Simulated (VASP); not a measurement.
# CdS (P6_3mc) in VASP: relaxation of the atoms with r2SCAN

Aim: the relaxation of the atoms of CdS with r2SCAN.

All numbers are computed with VASP 6.6.1; they aren't measurements. Logs are shortened: lines on timing, memory, paths and dates and some standing lists are left out, and cuts for length are marked.

## Step 1: The cell of the first run

Symmetry: P6_3mc, No. 186, hexagonal system. Conventional cell: a = 4.207 Å, b = 4.207 Å, c = 6.702 Å, α = 90.00°, β = 90.00°, γ = 120.00°. Cd (site symmetry 3m) has 4 S at 2.53 to 2.56 Å within 3.3 Å. Within 3.3 Å of S (site symmetry 3m) lie 4 Cd at 2.53 to 2.56 Å.

## Step 2: Relaxation of the atoms, r2SCAN (biaxial strain +0.01, free axes at [-0.00963])

POSCAR

```
CdS
1.0
    4.2066300140      0.0000000000      0.0000000000
   -2.1033150070      3.6430484565      0.0000000000
    0.0000000000      0.0000000000      6.7019447069
Cd S
2 2
Direct
    0.3333333333      0.6666666667     -0.0009648014
    0.6666666667      0.3333333333      0.4990351986
    0.3333333333      0.6666666667      0.3759648014
    0.6666666667      0.3333333333      0.8759648014
```

INCAR.step1

```
SYSTEM = CdS
PREC = Accurate
ENCUT = 520
ISMEAR = 0
SIGMA = 0.02
LREAL = .FALSE.
LASPH = .TRUE.
NELM = 100
GGA = PE
ALGO = Normal
EDIFF = 1E-4
LWAVE = .TRUE.
LCHARG = .FALSE.
```

INCAR.step2

```
SYSTEM = CdS
PREC = Accurate
ENCUT = 520
EDIFF = 1E-7
ISMEAR = 0
SIGMA = 0.02
LREAL = .FALSE.
LASPH = .TRUE.
NELM = 100
ALGO = Normal
ISIF = 2
LWAVE = .FALSE.
LCHARG = .FALSE.
METAGGA = R2SCAN
LMIXTAU = .TRUE.
IBRION = 2
NSW = 80
EDIFFG = -0.001
ISTART = 1
```

KPOINTS

```
regular mesh
0
G
  6 6 4
  0 0 0
```

Potentials or basis: VASP PAW PBE potentials, release 64 (Cd, S).

Started as:

```sh
$ cat potpaw_PBE.64/Cd/POTCAR potpaw_PBE.64/S/POTCAR > POTCAR
$ cp INCAR.step1 INCAR
$ mpirun -np 1 vasp_std > vasp.out
$ cp INCAR.step2 INCAR
$ mpirun -np 1 vasp_std > vasp.out
```

OUTCAR:

```text
SYSTEM = CdS
   PREC = Accurate
   ENCUT = 520
   EDIFF = 1E-7
   ISMEAR = 0
   LREAL = .FALSE.
   LASPH = .TRUE.
   NELM = 100
   ISIF = 2
   METAGGA = R2SCAN
   IBRION = 2
   NSW = 80
   EDIFFG = -0.001
   ISTART = 1

 ion  position               nearest neighbor table
   1  0.333  0.667  0.999-   3 2.53   4 2.56   4 2.56   4 2.56
   2  0.667  0.333  0.499-   4 2.53   3 2.56   3 2.56   3 2.56
   3  0.333  0.667  0.376-   1 2.53   2 2.56   2 2.56   2 2.56
   4  0.667  0.333  0.876-   2 2.53   1 2.56   1 2.56   1 2.56

  LATTYP: Found a hexagonal cell.
 ALAT       =     4.2066300140
 C/A-ratio  =     1.5931861572

  Lattice vectors:

 A1 = (   4.2066300140,   0.0000000000,   0.0000000000)
 A2 = (  -2.1033150070,   3.6430484565,   0.0000000000)
 A3 = (   0.0000000000,   0.0000000000,   6.7019447069)

Analysis of symmetry for initial positions (statically):
=====================================================================
 Subroutine PRICEL returns:
 Original cell was already a primitive cell.

 Routine SETGRP: Setting up the symmetry group for a
 hexagonal supercell.

 Subroutine GETGRP returns: Found 12 space group operations
 (whereof  6 operations were pure point group operations)
 out of a pool of 24 trial point group operations.

The static configuration has the point symmetry C_3v.
 The point group associated with its full space group is C_6v.

Analysis of symmetry for dynamics (positions and initial velocities):
=====================================================================
 Subroutine PRICEL returns:
 Original cell was already a primitive cell.

 Routine SETGRP: Setting up the symmetry group for a
 hexagonal supercell.

 Subroutine GETGRP returns: Found 12 space group operations
 (whereof  6 operations were pure point group operations)
 out of a pool of 24 trial point group operations.

The dynamic configuration has the point symmetry C_3v.
 The point group associated with its full space group is C_6v.

 Subroutine INISYM returns: Found 12 space group operations
 (whereof  6 operations are pure point group operations),
 and found     1 'primitive' translations

----------------------------------------------------------------------------------------

                                     Primitive cell

  volume of cell :     102.7070

  direct lattice vectors                    reciprocal lattice vectors
     4.206630014  0.000000000  0.000000000     0.237719979  0.137247694  0.000000000
    -2.103315007  3.643048456  0.000000000     0.000000000  0.274495388  0.000000000
     0.000000000  0.000000000  6.701944707     0.000000000  0.000000000  0.149210422

  length of vectors
     4.206630014  4.206630014  6.701944707     0.274495388  0.274495388  0.149210422

  position of ions in fractional coordinates (direct lattice)
     0.333333333  0.666666667  0.999035199
     0.666666667  0.333333333  0.499035199
     0.333333333  0.666666667  0.375964801
     0.666666667  0.333333333  0.875964801

  ion indices of the primitive-cell ions
   primitive index   ion index
                 1           1
                 2           2
                 3           3
                 4           4

----------------------------------------------------------------------------------------

 KPOINTS: regular mesh

Automatic generation of k-mesh.
 Grid dimensions read from file:
 generate k-points for:    6    6    4

 Generating k-lattice:

  Cartesian coordinates                     Fractional coordinates (reciprocal lattice)
     0.039619997  0.022874616  0.000000000     0.166666667  0.000000000  0.000000000
     0.000000000  0.045749231  0.000000000     0.000000000  0.166666667  0.000000000
     0.000000000  0.000000000  0.037302606     0.000000000  0.000000000  0.250000000

  Length of vectors
     0.045749231  0.045749231  0.037302606

  Shift w.r.t. Gamma in fractional coordinates (k-lattice)
     0.000000000  0.000000000  0.000000000

 Subroutine IBZKPT returns following result:
 ===========================================

 Found     21 irreducible k-points:

 Following reciprocal coordinates:
            Coordinates               Weight
  0.000000  0.000000  0.000000      1.000000
  0.166667  0.000000  0.000000      6.000000
  0.333333  0.000000  0.000000      6.000000
  0.500000  0.000000  0.000000      3.000000
  0.166667  0.166667  0.000000      6.000000
  0.333333  0.166667  0.000000     12.000000
[... 13 lines left out ...]
  0.333333  0.166667  0.500000     12.000000
  0.333333  0.333333  0.500000      2.000000
   k-points           NKPTS =     21   k-points in BZ     NKDIM =     21   number of bands    NBANDS=     22
   number of dos      NEDOS =    301   number of ions     NIONS =      4
   total plane-waves  NPLWV =  51200
   dimension x,y,z NGX =    32 NGY =   32 NGZ =   50
   dimension x,y,z NGXF=    64 NGYF=   64 NGZF=  100
   ions per type =               2   2
   NGX,Y,Z   is equivalent  to a cutoff of  12.65, 12.65, 12.40 a.u.
   NGXF,Y,Z  is equivalent  to a cutoff of  25.29, 25.29, 24.81 a.u.
 SYSTEM =  CdS
   PREC   = accura    normal or accurate (medium, high low for compatibility)
   ISTART =      1    job   : 0-new  1-cont  2-samecut
   ICHARG =      0    charge: 1-file 2-atom 10-const
   ISPIN  =      1    spin polarized calculation?
   LNONCOLLINEAR =      F non collinear calculations
   LSORBIT =      F    spin-orbit coupling
   LASPH  =      T    aspherical Exc in radial PAW
   ENCUT  =  520.0 eV  38.22 Ry    6.18 a.u.   7.82  7.82 12.46*2*pi/ulx,y,z
   NELM   =    100;   NELMIN=  2; NELMDL=  0     # of ELM steps
   EDIFF  = 0.1E-06   stopping-criterion for ELM
   LREAL  =      F    real-space projection
   EDIFFG = -.1E-02   stopping-criterion for IOM
   NSW    =     80    number of steps for IOM
   IBRION =      2    ionic relax: 0-MD 1-quasi-New 2-CG
   NFREE  =      1    steps in history (QN), initial steepest desc. (CG)
   ISIF   =      2    stress and relaxation
   ISYM   =      2    0-nonsym 1-usesym 2-fastsym
   POTIM  = 0.5000    time-step for ionic-motion
   TEBEG  =    0.0;   TEEND  =   0.0 temperature during run
   PSTRESS=    0.0 pullay stress
   NELECT =      36.0000    total number of electrons
   NUPDOWN=      -1.0000    fix difference up-down
   EMIN   =  10.00;   EMAX   =-10.00  energy-range for DOS
   EFERMI =   0.00;   METHOD = LEGACY
   ISMEAR =     0;   SIGMA  =   0.02  broadening in eV -4-tet -1-fermi 0-gaus
   EFERMI_NEDOS =   21; number of points for ismear=-14 and -15
   IALGO  =     38    algorithm
   IMIX   =      4    mixing-type and parameters
     AMIX     =   0.40;   BMIX     =  1.00
     AMIX_MAG =   1.60;   BMIX_MAG =  1.00
  volume/ion in A,a.u.               =      25.68       173.28
  Fermi-wavevector in a.u.,A,eV,Ry     =   1.154274  2.181262 18.127706  1.332349
  Thomas-Fermi vector in A             =   2.290912
   LORBIT       =      0    0 simple, 1 ext, 2 COOP (PROOUT), +10 PAW based schemes
   METAGGA = R2SCAN    functional components
   LHFCALC =     F    Hartree Fock is set to
   AEXX    =    0.0000 exact exchange contribution
   IVDW    =     0    specifies the selected vdW correction
   LEPSILON=     F    determine dielectric tensor
   LRPA    =     F    only Hartree local field effects (RPA)
 conjugate gradient relaxation of ions
 non-spin polarized calculation
 Gauss-broadening in eV      SIGMA  =   0.02
  energy-cutoff  :      520.00
  volume of cell :      102.71
 maximum number of plane-waves:      2796
 NGX is ok and might be reduce to    32
   NGX = 15   NGY = 15   NGZ = 25

--------------------------------------- Ionic step        1  -------------------------------------------

 number of electron      36.0000007 magnetization

 Free energy of the ion-electron system (eV)
  ---------------------------------------------------
  ext. energy  EPLUGINS =         0.00000000
  ---------------------------------------------------
  free energy    TOTEN  =       -59.37246265 eV

  energy without entropy =      -59.37246265  energy(sigma->0) =      -59.37246265

------------------------ aborting loop because EDIFF is reached ----------------------------------------

  FORCE on cell =-STRESS in cart. coord.  units (eV):
  Direction    XX          YY          ZZ          XY          YZ          ZX
  --------------------------------------------------------------------------------------
  -------------------------------------------------------------------------------------
  Total       -0.6295521     -0.6295521      0.6687735      0.0000000      0.0000000      0.0000000
  in kB       -9.8206935     -9.8206935     10.4325268      0.0000000      0.0000000      0.0000000
  external PRESSURE =      -3.0696201 kB  Pullay stress =       0.0000000 kB

 VOLUME and BASIS-vectors are now :
 -----------------------------------------------------------------------------
  energy-cutoff  :      520.00
  volume of cell :      102.71
      direct lattice vectors                 reciprocal lattice vectors
     4.206630014  0.000000000  0.000000000     0.237719979  0.137247694  0.000000000
    -2.103315007  3.643048456  0.000000000     0.000000000  0.274495388  0.000000000
     0.000000000  0.000000000  6.701944707     0.000000000  0.000000000  0.149210422
[... 77 lines left out ...]
 POSITION                                       TOTAL-FORCE (eV/Angst)
 -----------------------------------------------------------------------------------
     -0.00000      2.42870      6.67966        -0.000000      0.000000      0.002002
      2.10332      1.21435      3.32869         0.000000     -0.000000      0.002002
     -0.00000      2.42870      2.53551         0.000000      0.000000     -0.002002
      2.10332      1.21435      5.88648         0.000000      0.000000     -0.002002
 -----------------------------------------------------------------------------------
    total drift:                               -0.000000      0.000000     -0.006488

  FREE ENERGIE OF THE ION-ELECTRON SYSTEM (eV)
  ---------------------------------------------------
  free  energy   TOTEN  =       -59.3769928385 eV

  energy  without entropy=      -59.3769928385  energy(sigma->0) =      -59.37699284

--------------------------------------- Ionic step        4  -------------------------------------------

 number of electron      36.0000006 magnetization

 Free energy of the ion-electron system (eV)
  ---------------------------------------------------
  ext. energy  EPLUGINS =         0.00000000
  ---------------------------------------------------
  free energy    TOTEN  =       -59.37699373 eV

  energy without entropy =      -59.37699373  energy(sigma->0) =      -59.37699373

 E-fermi :   0.8568     XC(G=0):  -9.5559

 val. band max:        0.7554537966   @ k =   0.0000   0.0000   0.0000
 cond. band min:       2.3647647521   @ k =   0.0000   0.0000   0.0000
 fundamental gap:      1.6093109555
 Fermi energy:         0.8567537550

 k-point     1 :       0.0000    0.0000    0.0000
  band No.  band energies     occupation
      1     -11.9063      2.00000
      2     -11.4904      2.00000
      3      -7.0652      2.00000
      4      -7.0652      2.00000
      5      -7.0572      2.00000
      6      -6.9826      2.00000
[... 14 lines left out ...]
     21       7.6597      0.00000
     22       7.6597      0.00000
[... 520 lines left out ...]
 POSITION                                       TOTAL-FORCE (eV/Angst)
 -----------------------------------------------------------------------------------
     -0.00000      2.42870      6.67998         0.000000      0.000000     -0.000831
      2.10332      1.21435      3.32901        -0.000000     -0.000000     -0.000831
     -0.00000      2.42870      2.53519         0.000000     -0.000000      0.000831
      2.10332      1.21435      5.88617        -0.000000      0.000000      0.000831
 -----------------------------------------------------------------------------------
    total drift:                               -0.000000      0.000000     -0.006507

  FREE ENERGIE OF THE ION-ELECTRON SYSTEM (eV)
  ---------------------------------------------------
  free  energy   TOTEN  =       -59.3769937299 eV

  energy  without entropy=      -59.3769937299  energy(sigma->0) =      -59.37699373

 reached required accuracy - stopping structural energy minimisation
```

Run time: 4.7 min. Hardware: 1 thread of Intel Xeon Platinum 8488C (Sapphire Rapids), shared host; peak memory 0.26 GiB.

What came out:

- Free energy: -59.3770 eV
- Energy gained by relaxing: 1.1 meV/atom
- Ionic steps: 4
- Pressure after relaxing: -0.4 GPa
- Band gap on the k mesh: 1.61 eV

The path:
| step | energy change (eV) | largest force (eV/Å) | pressure (GPa) |
| --- | --- | --- | --- |
| 1 | 0.0000 | 0.1491 | -0.31 |
| 2 | -0.0032 | 0.0777 | -0.33 |
| 3 | -0.0045 | 0.0020 | -0.35 |
| 4 | -0.0045 | 0.0008 | -0.35 |

Final structure:
```
Cd S
1.0
     4.20663    0.00000    0.00000
    -2.10332    3.64305    0.00000
     0.00000    0.00000    6.70194
Cd S
2 2
Direct
  0.33333 0.66667 0.99672
  0.66667 0.33333 0.49672
  0.33333 0.66667 0.37828
  0.66667 0.33333 0.87828
```

Levels at points of the mesh, in eV from the valence-band top:
```csv
k point,band 14,band 15,band 16,band 17,band 18,band 19,band 20,band 21,band 22
"(0.00, 0.00, 0.00)",-0.77,-0.77,-0.02,-0.02,0.00,1.61,3.06,6.90,6.90
"(0.50, 0.00, 0.00)",-3.40,-2.53,-1.86,-1.20,-0.75,4.14,4.15,5.51,6.89
"(0.00, 0.00, 0.50)",-2.32,-0.41,-0.41,-0.41,-0.41,3.20,3.20,6.66,6.66
"(0.50, 0.00, 0.50)",-4.02,-1.34,-1.34,-1.21,-1.21,3.91,3.91,5.78,5.78
```

Caveat: the cell differs from its parent crystal (biaxial strain +0.01, free axes at [-0.00963]); the PAW data sets were made with another functional, which shifts forces and pressure a little.
